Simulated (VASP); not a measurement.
A run of VASP 6.6.1 is set up as follows.

The input INCAR:

```
SYSTEM = TmIr
ALGO = Normal
EDIFF = 1E-6
ENCUT = 520
GGA = PS
ISIF = 2
ISMEAR = 0
ISPIN = 2
LASPH = .True.
LCHARG = .False.
LMAXMIX = 6
LORBIT = 11
LREAL = .False.
LWAVE = .False.
MAGMOM = 0.6 2
NELM = 120
PREC = Accurate
SIGMA = 0.1
```

The input KPOINTS:

```
k-points
0
Gamma
  8 8 8
  0 0 0
```

The input POSCAR:

```
TmIr
1.0
    3.3530000000      0.0000000000      0.0000000000
    0.0000000000      3.3530000000      0.0000000000
    0.0000000000      0.0000000000      3.3530000000
Ir Tm
1 1
Direct
    0.0000000000      0.0000000000      0.0000000000
    0.5000000000      0.5000000000      0.5000000000
```

Potentials or basis: VASP PAW PBE potentials, release 64 (Ir, Tm).

Run with:

```bash
$ cat potpaw_PBE.64/Ir/POTCAR potpaw_PBE.64/Tm/POTCAR > POTCAR
$ mpirun -np 1 vasp_std > vasp.out
```

Problem. Predict the band gap on the k mesh.

Solution. None (metal or under the smearing width).

Problem. What does it give for the net moment?

Solution. 1.59 μB per cell.

Caveat: the magnetic or orbital state may not be the lowest; without U or exact exchange the f levels are misplaced, which can shift volumes. The state reached can hang on the start; a lower one may exist.

Timing: the PBEsol single point behind this (2 atoms in its input) needed 5.2 min of wall time on one MPI rank of Intel Xeon Platinum 8375C (Ice Lake). The host was shared with other jobs, which can slow a run.
